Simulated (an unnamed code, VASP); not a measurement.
## Cross-check of Os (hcp) between VASP and the unnamed code

Wanted: the spread between two codes on one cell, functional and k mesh. The cell is taken from a series of runs on this material, whose earlier steps may have relaxed, scaled, displaced or heated it; both programs get it as it stands.

Program: the unnamed code. Level of theory: plane waves, with VASP 6.6.1 beside it; r2SCANh with an exact-exchange share of 0.1. Results are calculated unless marked as measured.

## (1) The structure

Symmetry: P6_3/mmc, No. 194, hexagonal system. The conventional cell has a = 2.738 Å, b = 2.738 Å, c = 4.320 Å, α = 90.00°, β = 90.00°, γ = 120.00°. Os has 12 Os at 2.68 to 2.74 Å nearest.

Structure file:

```cif
data_structure
_symmetry_space_group_name_H-M 'P6_3/mmc'
_symmetry_Int_Tables_number 194
_cell_length_a 2.7376
_cell_length_b 2.7376
_cell_length_c 4.3199
_cell_angle_alpha 90.000
_cell_angle_beta 90.000
_cell_angle_gamma 120.000
_cell_volume 28.04
loop_
_atom_site_label
_atom_site_type_symbol
_atom_site_symmetry_multiplicity
_atom_site_Wyckoff_symbol
_atom_site_fract_x
_atom_site_fract_y
_atom_site_fract_z
_atom_site_occupancy
Os1 Os 2 c 0.33333 0.66667 0.25000 1
```

## (2) VASP: single point, r2SCANh with an exact-exchange share of 0.1

With cell and atoms fixed, the geometry can't cause a difference; cores, projectors, grids and the points listed under the comparison can.

Lines of VASP's logs that name or quote its potential files are left out.

The run reads the wave functions of an earlier VASP run, which isn't shown here.

File INCAR:

```
SYSTEM = Os
PREC = Accurate
ENCUT = 400
EDIFF = 1E-06
NELM = 100
ISMEAR = -1
SIGMA = 0.05
LREAL = .FALSE.
ALGO = Normal
LHFCALC = .TRUE.
AEXX = 0.1
METAGGA = R2SCAN
LASPH = .TRUE.
NBANDS = 14
PRECFOCK = Fast
LORBIT = 11
LWAVE = .FALSE.
LCHARG = .FALSE.
KPAR = 16
ISIF = 2
```

File POSCAR:

```
Os
1.0
    2.7375992198      0.0000000000      0.0000000000
   -1.3687996099      2.3708304697      0.0000000000
    0.0000000000      0.0000000000      4.3198755767
Os
2
Direct
    0.3333333333      0.6666666667      0.2500000000
    0.6666666667      0.3333333333      0.7500000000
```

File KPOINTS:

```
Automatic mesh
0
Gamma
9 9 5
0 0 0
```

Potentials, in the order of the species: Os (PBE family, release 64).

The run is started by

```console
mpirun -np 16 vasp_std
```

Numbers of over 12 decimals in the logs are rounded to 6 here.

What it wrote:

```text
[banner, memory and clock lines left out]
running   16 mpi-ranks, on    1 nodes
 distrk:  each k-point on    1 cores,   16 groups
 distr:  one band on    1 cores,    1 groups

 POSCAR found type information on POSCAR Os
 POSCAR found :  1 types and       2 ions
|                                                                             |
|           W    W    AA    RRRRR   N    N  II  N    N   GGGG   !!!           |
|           W    W   A  A   R    R  NN   N  II  NN   N  G    G  !!!           |
|           W    W  A    A  R    R  N N  N  II  N N  N  G       !!!           |
|           W WW W  AAAAAA  RRRRR   N  N N  II  N  N N  G  GGG   !            |
|           WW  WW  A    A  R   R   N   NN  II  N   NN  G    G                |
|           W    W  A    A  R    R  N    N  II  N    N   GGGG   !!!           |
|                                                                             |
|     For optimal performance we recommend to set                             |
|       NCORE = 2 up to number-of-cores-per-socket                            |
|     NCORE specifies how many cores store one orbital (NPAR=cpu/NCORE).      |
|     This setting can greatly improve the performance of VASP for DFT.       |
|     The default, NCORE=1 might be grossly inefficient on modern             |
|     multi-core architectures or massively parallel machines. Do your        |
|     Unfortunately you need to use the default for GW and RPA                |
|     calculations (for HF NCORE is supported but not extensively tested      |
|     yet).                                                                   |
|                                                                             |

|                                                                             |
|               ----> ADVICE to this user running VASP <----                  |
|                                                                             |
|     You enforced a specific xc type in the INCAR file but a different       |
|     [... a line on the potential file left out ...]
|     I HOPE YOU KNOW WHAT YOU ARE DOING!                                     |
|                                                                             |

 LDA part: xc-table for (None), standard interpolation
 found WAVECAR, reading the header
 POSCAR, INCAR and KPOINTS ok, starting setup
 FFT: planning ... GRIDC
 FFT: planning ... GRID_SOFT
 FFT: planning ... GRID
 reading WAVECAR
 the WAVECAR file was read successfully
 initial charge from wavefunction
 entering main loop
       N       E                     dE             d eps       ncg     rms          rms(c)
DAV:   1    -0.100221556059E+03   -0.10022E+03   -0.12963E-01  1152   0.295E+00    0.393E-01
DAV:   2    -0.100223844520E+03   -0.22885E-02   -0.18382E-03  1182   0.484E-01    0.392E-01
DAV:   3    -0.100224977023E+03   -0.11325E-02   -0.58312E-05  1284   0.789E-02    0.252E-01
DAV:   4    -0.100225192461E+03   -0.21544E-03   -0.99165E-06  1248   0.312E-02    0.152E-01
DAV:   5    -0.100225225828E+03   -0.33367E-04   -0.87622E-06  1236   0.268E-02    0.897E-02
DAV:   6    -0.100225238483E+03   -0.12655E-04   -0.35919E-06  1116   0.167E-02    0.528E-02
DAV:   7    -0.100225244300E+03   -0.58166E-05   -0.11355E-06   564   0.975E-03    0.305E-02
DAV:   8    -0.100225247085E+03   -0.27855E-05   -0.51530E-07   552   0.694E-03    0.196E-02
DAV:   9    -0.100225248478E+03   -0.13925E-05   -0.16608E-07   522   0.396E-03    0.111E-02
DAV:  10    -0.100225249199E+03   -0.72091E-06   -0.74667E-08   522   0.285E-03
   1 F= -.10022525E+03 E0= -.10022291E+03  d E =-.466846E-02
```

Parts of OUTCAR (step 2):

```text
ion  position               nearest neighbor table
   1  0.333  0.667  0.250-   2 2.68   2 2.68   2 2.68   2 2.68   2 2.68   2 2.68
   2  0.667  0.333  0.750-   1 2.68   1 2.68   1 2.68   1 2.68   1 2.68   1 2.68

  LATTYP: Found a hexagonal cell.
 ALAT       =     2.7375992198
 C/A-ratio  =     1.5779795470

 Subroutine GETGRP returns: Found 24 space group operations
 (whereof 12 operations were pure point group operations)

The static configuration has the point symmetry D_3d.
 The point group associated with its full space group is D_6h.

 Found     36 irreducible k-points:

   k-points           NKPTS =     36   k-points in BZ     NKDIM =    405   number of bands    NBANDS=     14

   dimension x,y,z NGX =    18 NGY =   18 NGZ =   28
   dimension x,y,z NGXF=    36 NGYF=   36 NGZF=   56

   ENCUT  =  400.0 eV  29.40 Ry    5.42 a.u.   4.46  4.46  7.04*2*pi/ulx,y,z

   NELECT =      16.0000    total number of electrons

 k-points in reciprocal lattice and weights: Automatic mesh
   0.00000000  0.00000000  0.00000000       0.002
   0.11111111  0.00000000  0.00000000       0.015
   0.22222222 -0.00000000  0.00000000       0.015
   0.33333333 -0.00000000  0.00000000       0.015
   0.44444444 -0.00000000  0.00000000       0.015
   0.11111111  0.11111111  0.00000000       0.015
   0.22222222  0.11111111  0.00000000       0.030
   0.33333333  0.11111111  0.00000000       0.030
   0.44444444  0.11111111  0.00000000       0.015
[...]
0.33333333  0.22222222  0.40000000       0.059
   0.33333333  0.33333333  0.40000000       0.010

  exchange ACFDT corr.  =         0.00000000  see jH, gK, PRB 81, 115126

 average (electrostatic) potential at core
       1 -46.3039       2 -46.3039

 E-fermi :   9.3676

 k-point     1 :       0.0000    0.0000    0.0000
  band No.  band energies     occupation
    ...
      6       6.4902      2.00000
      7       6.4902      2.00000
      8       7.1875      2.00000
      9       7.1875      2.00000
     10       8.9395      1.99962
     11      11.1305      0.00000
     12      11.1305      0.00000
     13      19.2140      0.00000
     14      24.3891      0.00000

 k-point     2 :       0.1111    0.0000    0.0000
  band No.  band energies     occupation
    ...
      6       6.3889      2.00000
      7       6.6153      2.00000
      8       6.8328      2.00000
      9       6.9486      2.00000
     10       7.5951      2.00000
     11      11.3659      0.00000
     12      13.4112      0.00000
     13      19.1552      0.00000
     14      25.4058      0.00000

 k-point     3 :       0.2222   -0.0000    0.0000
  band No.  band energies     occupation
    ...
      6       6.1048      2.00000
      7       6.9208      2.00000
      8       7.4962      2.00000
      9       7.8244      2.00000
     10       8.2552      2.00000
     11      11.7838      0.00000
     12      16.5950      0.00000
     13      18.8423      0.00000
     14      25.3540      0.00000

  Total       -0.6851328     -0.6851328     -0.6816532     -0.0000000      0.0000000      0.0000000
  in kB      -39.1510793    -39.1510793    -38.9522391     -0.0000000      0.0000000      0.0000000
  external PRESSURE =     -39.0847993 kB  Pullay stress =       0.0000000 kB

  energy-cutoff  :      400.00
  volume of cell :       28.04
      direct lattice vectors                 reciprocal lattice vectors
     2.737599220  0.000000000  0.000000000     0.365283564  0.210896564  0.000000000
    -1.368799610  2.370830470  0.000000000     0.000000000  0.421793128  0.000000000
     0.000000000  0.000000000  4.319875577     0.000000000  0.000000000  0.231488149

 POSITION                                       TOTAL-FORCE (eV/Angst)
 -----------------------------------------------------------------------------------
     -0.00000      1.58055      1.07997         0.000000     -0.000000      0.000000
      1.36880      0.79028      3.23991        -0.000000      0.000000     -0.000000
 -----------------------------------------------------------------------------------
    total drift:                                0.000000     -0.000000     -0.000000

  FREE ENERGIE OF THE ION-ELECTRON SYSTEM (eV)
  ---------------------------------------------------
  free  energy   TOTEN  =      -100.2252491985 eV

  energy  without entropy=     -100.2205807417  energy(sigma->0) =     -100.22291497

 total charge
# of ion       s       p       d       tot
------------------------------------------
    1        0.669   0.806   6.045   7.521
    2        0.669   0.806   6.045   7.521
--------------------------------------------------
tot          1.339   1.612  12.090  15.041

[... 3 further parts left out ...]
```

The run ends at a pressure of -3.91 GPa.

## (3) the unnamed code: single point, r2SCANh with an exact-exchange share of 0.1

The unnamed code runs on its PAW soft_1 files.

The same cell, functional, mesh and smearing now go to the unnamed code.

File input.yaml:

```yaml
crystal:
  lattice:
    - [2.7375992198, 0.0, 0.0]
    - [-1.3687996099, 2.3708304697, 0.0]
    - [0.0, 0.0, 4.3198755767]
  atoms:
    - { symbol: Os, position: [0.3333333333, 0.6666666667, 0.25] }
    - { symbol: Os, position: [0.6666666667, 0.3333333333, 0.75] }
basis:
  ecutwfc: 500
  xc_grid: 2
hamiltonian:
  xc: r2scanh
  pseudopotentials: { kind: paw, paw: { folder: soft_1 } }
kpoints:
  mp_grid: { grid: [9, 9, 5] }
scf:
  occupations: { method: fermi_dirac, width: 0.05 }
  max_iter: 150
output:
  forces: true
  stress: true
checkpoint:
  write: "../Os.r2scanh.run"
  compress: false
  write_wavefunctions: false
  write_every: 100000
```

The run is started by

```console
dft run input.yaml --threads 4 --pin off --max-ram 13189MiB --backend cpu --events-out ev --progress --plain --runs-dir out
```

What it wrote:

```text
Warning: output.stress: scf.convergence.dr2_threshold = 1e-7 eV (the SCF's general default) is looser than the 2e-10 eV advised for a printed stress (1e-10 eV for each atom of the cell: 2). What an SCF threshold leaves in a stress goes as its square root, and in the free energy as the threshold itself, and one threshold admits the most on a small cell: [figures from the program's tests cut] Set scf.convergence.dr2_threshold to 2e-10 eV or tighter. The threshold is an SCF's pass mark: one that does not reach it within its budget of iterations ends unconverged, or closes short of it on a stop that the run arms, and scf.convergence.dr2_threshold's page says what that costs each kind of run
Warning: output.stress: scf.exx.energy_threshold = 1e-6 eV is looser than the 2e-8 eV advised for a stress under a hybrid functional (1e-8 eV for each atom of the cell: 2). Every SCF of the exchange loop can meet its threshold on dr2 while the loop round them stops early: no threshold on dr2 bounds what that leaves in the stress. Set scf.exx.energy_threshold to 2e-8 eV or tighter. The threshold is the loop's pass mark: a loop that does not reach it within its budget of cycles ends unconverged, and scf.exx.energy_threshold's page has the law
Engine: dft, x86_64-unknown-linux-gnu
Pseudopotentials: kind: paw
Pseudopotential: Os, paw, valence charge 16, recommended cutoff 500 eV (meta_gga), soft_1/Os.paw
Functional definition: r2SCANh
  parameter a = 0.1
  parameter k0 = 0.174
  parameter k1 = 0.065
  parameter a1 = 4.9479
  exchange = (1 - a)*r2scan_x(k0 = k0, k1 = k1, a1 = a1) + a*exact_x
  correlation = r2scan_c
Crystal: 2 atoms, lattice volume = 28.038 Å³
Basis set: ecut = 500 eV, 687 PW (Γ), exchange–correlation on 40×40×64 points (8 copies of the dense FFT grid, shifted against one another)
Bands: 20, of which v1, the nominal top of the filled ones, is band 16 counted from 1 (15 counted from 0)
Symmetry: 24 space group operations
Space group: P63/mmc (ITA 194), of the structure as read, at distance tolerance 3.0e-5 Å
k-points: 36 of 405
Non-local potential: Os, projectors of the file, l = 0: 3, l = 1: 2, l = 2: 2, l = 3: 1
PAW form: soft (Blöchl's): semilocal exchange-correlation on the pseudo side does not see the compensation charge
PAW frozen core: Os, regenerated for the run's functional, and the local potential with it (the file was generated under x = pbe(κ = 0.804, μ = 0.219515), c = pbe(β = 0.066725))
PAW one-centre angular grid: Os, 590 points (default); XC on 160 Gauss nodes
Initial density: superposition of atomic densities (chi_scale 0.1, normalization cell)
Initial wavefunctions: pseudopotential atomic-orbital guess
Functional: x = r2scan, c = r2scan; τ floored in thin density (d = 2e-4 eV/Å³), warm-up for x = 0.9 r2scan + 0.1 exact, c = r2scan; τ floored in thin density (d = 2e-4 eV/Å³)
iter 1 solved again at ethr=2.27e-3 eV; its pass at ethr=1.00e-1 eV (dr2=7.27e-1 eV) is discarded
SCF iter   1: F=—  HF=-22797.762524 eV  |F-HF|=—  |Δ(HF+E_count)|=         —  Δρ=5.45e-2  dr2=7.10e-1  dr2_τ=5.30e-2  ethr=2.27e-3  ⟨swp⟩=2.9  Hψ=3401  notcnv=0
preconditioner: auto → none  [insulator: Δε(μ)=0.260 eV  Ē_g=7.328 eV  σ=0.050 eV  W_gap=0.73  n_scr=8 (ndim 8)  ℏωp=28.1 eV  f_vac=0.000  D(μ)=0.57/eV (n_scr^D=2)]
iter 2 solved again at ethr=7.77e-5 eV; its pass at ethr=2.22e-3 eV (dr2=2.48e-2 eV) is discarded
SCF iter   2: F=—  HF=-22797.649594 eV  |F-HF|=—  |Δ(HF+E_count)|=   1.13e-1  Δρ=1.72e-2  dr2=2.61e-2  dr2_τ=3.57e-2  ethr=7.77e-5  ⟨swp⟩=3.0  Hψ=3335  notcnv=0
SCF iter   3: F=—  HF=-22797.665224 eV  |F-HF|=—  |Δ(HF+E_count)|=   1.56e-2  Δρ=7.92e-3  dr2=5.47e-3  dr2_τ=6.88e-4  ethr=7.77e-5  ⟨swp⟩=2.0  Hψ=1440  notcnv=0
SCF iter   4: F=—  HF=-22797.669604 eV  |F-HF|=—  |Δ(HF+E_count)|=   4.38e-3  Δρ=4.34e-4  dr2=2.70e-5  dr2_τ=4.85e-6  ethr=1.71e-5  ⟨swp⟩=3.0  Hψ=1735  notcnv=0
SCF iter   5: F=—  HF=-22797.669613 eV  |F-HF|=—  |Δ(HF+E_count)|=   8.96e-6  Δρ=9.88e-5  dr2=9.02e-7  dr2_τ=1.16e-7  ethr=8.43e-8  ⟨swp⟩=3.4  Hψ=1788  notcnv=0
SCF iter   6: F=—  HF=-22797.669615 eV  |F-HF|=—  |Δ(HF+E_count)|=   1.38e-6  Δρ=1.26e-5  dr2=2.79e-8  dr2_τ=6.95e-9  ethr=2.82e-9  ⟨swp⟩=3.0  Hψ=1728  notcnv=0
SCF iter   7: F=-22797.669615 eV  HF=-22797.669615 eV  |F-HF|=6.26e-10  |Δ(HF+E_count)|=   6.41e-9  Δρ=1.93e-6  dr2=4.29e-10  dr2_τ=5.75e-11  ethr=8.72e-11  ⟨swp⟩=3.1  Hψ=1659  notcnv=0
SCF 1 converged in 7 iterations: F = -22797.669615 eV  dr2 = 4.29e-10
  greatest PAW one-centre occupation: 1.000 electrons in one spin orbital (limit 2), on the Os atom at site 1 (counted from 0), in its partial waves of l = 0
Initial density: handed on by an earlier stage of this run
Initial wavefunctions: those handed on with the density
Functional: x = 0.9 r2scan + 0.1 exact, c = r2scan; τ floored in thin density (d = 2e-4 eV/Å³)
Frozen-core exchange: fock
iter 1 solved again at ethr=2.36e-5 eV; its pass at ethr=1.00e-1 eV (dr2=7.55e-3 eV) is discarded
SCF iter   1: F=—  HF=-22794.363187 eV  |F-HF|=—  |Δ(HF+E_count)|=         —  Δρ=5.26e-3  dr2=8.45e-3  dr2_τ=1.25e-3  ethr=2.36e-5  ⟨swp⟩=3.2  Hψ=2774  notcnv=0
preconditioner: auto → none  [insulator: Δε(μ)=0.178 eV  Ē_g=7.840 eV  σ=0.050 eV  W_gap=0.65  n_scr=8 (ndim 8)  ℏωp=28.1 eV  f_vac=0.000  D(μ)=0.62/eV (n_scr^D=2)]
SCF iter   2: F=—  HF=-22794.362114 eV  |F-HF|=—  |Δ(HF+E_count)|=   1.07e-3  Δρ=9.45e-4  dr2=3.28e-4  dr2_τ=2.31e-4  ethr=2.36e-5  ⟨swp⟩=3.0  Hψ=1704  notcnv=0
SCF iter   3: F=—  HF=-22794.362309 eV  |F-HF|=—  |Δ(HF+E_count)|=   1.95e-4  Δρ=4.02e-4  dr2=3.20e-5  dr2_τ=2.48e-6  ethr=6.34e-7  ⟨swp⟩=3.0  Hψ=1810  notcnv=0
SCF iter   4: F=-22794.362341 eV  HF=-22794.362341 eV  |F-HF|=1.48e-7  |Δ(HF+E_count)|=   3.24e-5  Δρ=5.37e-5  dr2=7.02e-7  dr2_τ=6.66e-7  ethr=5.18e-8  ⟨swp⟩=3.1  Hψ=1475  notcnv=0
SCF 2 stopped early in 4 iterations: F = -22794.362341 eV  dr2 = 7.02e-7
hybrid outer 1: dexx = +2.669e-3 eV, tail = 3.03e-6 eV
Frozen-core exchange: fock
SCF iter   1: F=—  HF=-22794.362353 eV  |F-HF|=—  |Δ(HF+E_count)|=         —  Δρ=1.13e-5  dr2=1.89e-8  dr2_τ=3.51e-9  ethr=4.73e-8  ⟨swp⟩=4.3  Hψ=1655  notcnv=0
preconditioner: auto → none  [insulator: Δε(μ)=0.277 eV  Ē_g=7.823 eV  σ=0.050 eV  W_gap=0.75  n_scr=8 (ndim 8)  ℏωp=28.1 eV  f_vac=0.000  D(μ)=0.52/eV (n_scr^D=2)]
SCF iter   2: F=-22794.362353 eV  HF=-22794.362353 eV  |F-HF|=4.41e-9  |Δ(HF+E_count)|=   5.70e-8  Δρ=6.62e-6  dr2=3.65e-9  dr2_τ=1.34e-9  ethr=3.78e-11  ⟨swp⟩=3.9  Hψ=1998  notcnv=0  defer=1
SCF 3 converged in 2 iterations: F = -22794.362353 eV  dr2 = 3.65e-9
  Residual-converged pass: ⟨swp⟩=2.1  Hψ=1306  notcnv=0  max |occ|·‖R‖ = 2.4e-6 eV (tolerance 2.4e-6 eV)  dr2=3.65e-9  dr2_τ=1.34e-9  dr2_onsite=2.68e-10  max |Δocc| = 1.4e-12
hybrid outer 2: dexx = +5.182e-8 eV, tail = 1.05e-8 eV, Δε = 3.43e-3 eV (about 3.61e-4 eV left of the loop's levels)
hybrid SCF converged: 2 outer / 6 inner (+7 warm-up), last move |dexx| = 5.18e-8 eV, tail = 1.05e-8 eV
Stability not checked: this state was not tested for a lower state beside it, because the functional holds exact exchange (a hybrid, or Hartree-Fock), whose exchange loop this test does not read (fock_operator; see scf.lower_state_search)
Free energy (F): -22794.362353 eV
Frozen-core exchange: fock
Harris-Foulkes:  -22794.362353 eV  (|F-HF|=4.41e-9)
Internal energy: -22794.357821 eV  (E = F + TS)
E sigma→0 (E₀):  -22794.360087 eV
Entropy (-TS):   -0.004532 eV (-2.266 meV/atom)
Fermi energy:    25.901673 eV
--- Per-component energies (eV) ---
  E_band       = -196.049510
  E_kinetic    = 984.007617
  E_local      = -1824.014218  (includes V_loc(G=0)·N_el)
  E_nonlocal   = 393.664321
  E_hartree    = 653.762241
  E_xc         = -399.446045
  E_vxc        = -487.407805  (∫ρ·V_xc dr)
  E_exx        = -46.077946  (= α·E_x^exact, valence–valence)
  E_paw        = -18138.949562  (= ΣΔE_a)
  E_vpaw       = -505.379206  (= ΣTr[D̂ρ^β])
  E_aug_tail   = 0.000502  (compensation charges beyond the density's cutoff)
  E_vtau       = 27.711105  (kinetic-family band-sum trace: ∫τ·v_τ [+ j·A + Jᵃ·Aᵃ] dr)
  E_ewald      = -4414.703383
  E_core_change = -2.601349  (= ΣΔE_core)
  E_smearing   = -0.004532  (= −TS)
  E_closure    = -0.000000  (closes the sum)
  Σ components = -22794.362353   (vs F -22794.362353, Δ=0.00e0)
--- Forces (eV/Å), atoms counted from 1 ---
  atom   1  Os     0.00000000     0.00000000     0.00000000
  atom   2  Os    -0.00000000    -0.00000000     0.00000000
  max |Σ_I F_I| component: 1.85e-17 eV/Å
--- Stress (GPa, compression-positive) ---
       -4.770099       0.000000       0.000000
       -0.000000      -4.770099       0.000000
        0.000000       0.000000      -4.776463
  P = ⅓ Tr σ = -4.7722 GPa (-47.722 kbar)
--- Band table (eV; the first three rows and the last of 36) ---
  k-point 0: bands = [... 12 lower, 22.4200, 23.0200, 23.0200, 23.7134, 23.7134, 25.4428, 27.6802]
  k-point 1: bands = [... 12 lower, 22.1283, 22.6925, 22.6925, 23.9832, 24.5167, 24.5167, 27.7162]
  k-point 2: bands = [... 12 lower, 21.7613, 21.9901, 22.1037, 22.1037, 26.1273, 26.1273, 27.3219]
  k-point 35: bands = [... 12 lower, 21.6815, 21.6815, 23.7583, 24.5662, 27.6409, 27.6409, 34.0286]
  guard bands above this table: 1 of the run's 20 bands, where the rule asks 2: the bands that hold charge and the lowest empty level above them stay in the table. The solve was not asked for them (output.publish_guard_bands: true or output.eigenvalues: true publishes all)
```

Wall time 11 s (4 threads of Intel Xeon Platinum 8559C (Emerald Rapids), shared host); peak memory 1.6 GiB.

The run ends at a pressure of -4.77 GPa.

## (4) Side by side

Known differences besides the potentials themselves: exact exchange at q = 0 is treated differently, which shows on coarse meshes; VASP keeps PBE cores, the unnamed code makes them for the functional; the data sets hold 32 valence electrons in the unnamed code (on its PAW soft_1 files) and 16 in VASP; the cutoff is 500 eV in the unnamed code and 400 eV in VASP; VASP takes a coarser grid for exact exchange (PRECFOCK = Fast). Total energies have different zeros and are not compared.

Both answers:

| quantity | unnamed code | VASP | difference |
| --- | --- | --- | --- |
| pressure (GPa) | -4.77 | -3.91 | -0.86 |

## (5) Results

- difference in pressure (single point, r2SCANh with an exact-exchange share of 0.1): -0.86 GPa

**Reading.** The difference in pressure is -0.86 GPa (single point, r2SCANh with an exact-exchange share of 0.1), within the 1 GPa picked in this series as the mark of a large difference. The data sets hold unlike numbers of valence electrons (32 in the unnamed code and 16 in VASP), so part of the differences may come from the potentials. Such differences can come from data sets, numerical settings and the points named under the comparisons, not from the functional's error against experiment.

[Lines on the potential files, build, host, timing and source positions are cut from VASP's logs without a mark.]

[Logs are printed without paths, hosts, clocks, repeated set-up lines and the standing remarks that a program may print on its own settings, such as how far it seeks lower states.]

[Hosts, paths, dates, database ids (printed as entryN), source tags and the programs' standing remarks are cut or masked in the printed files.]

[VASP runs that did not converge can be left out without a line of their own.]
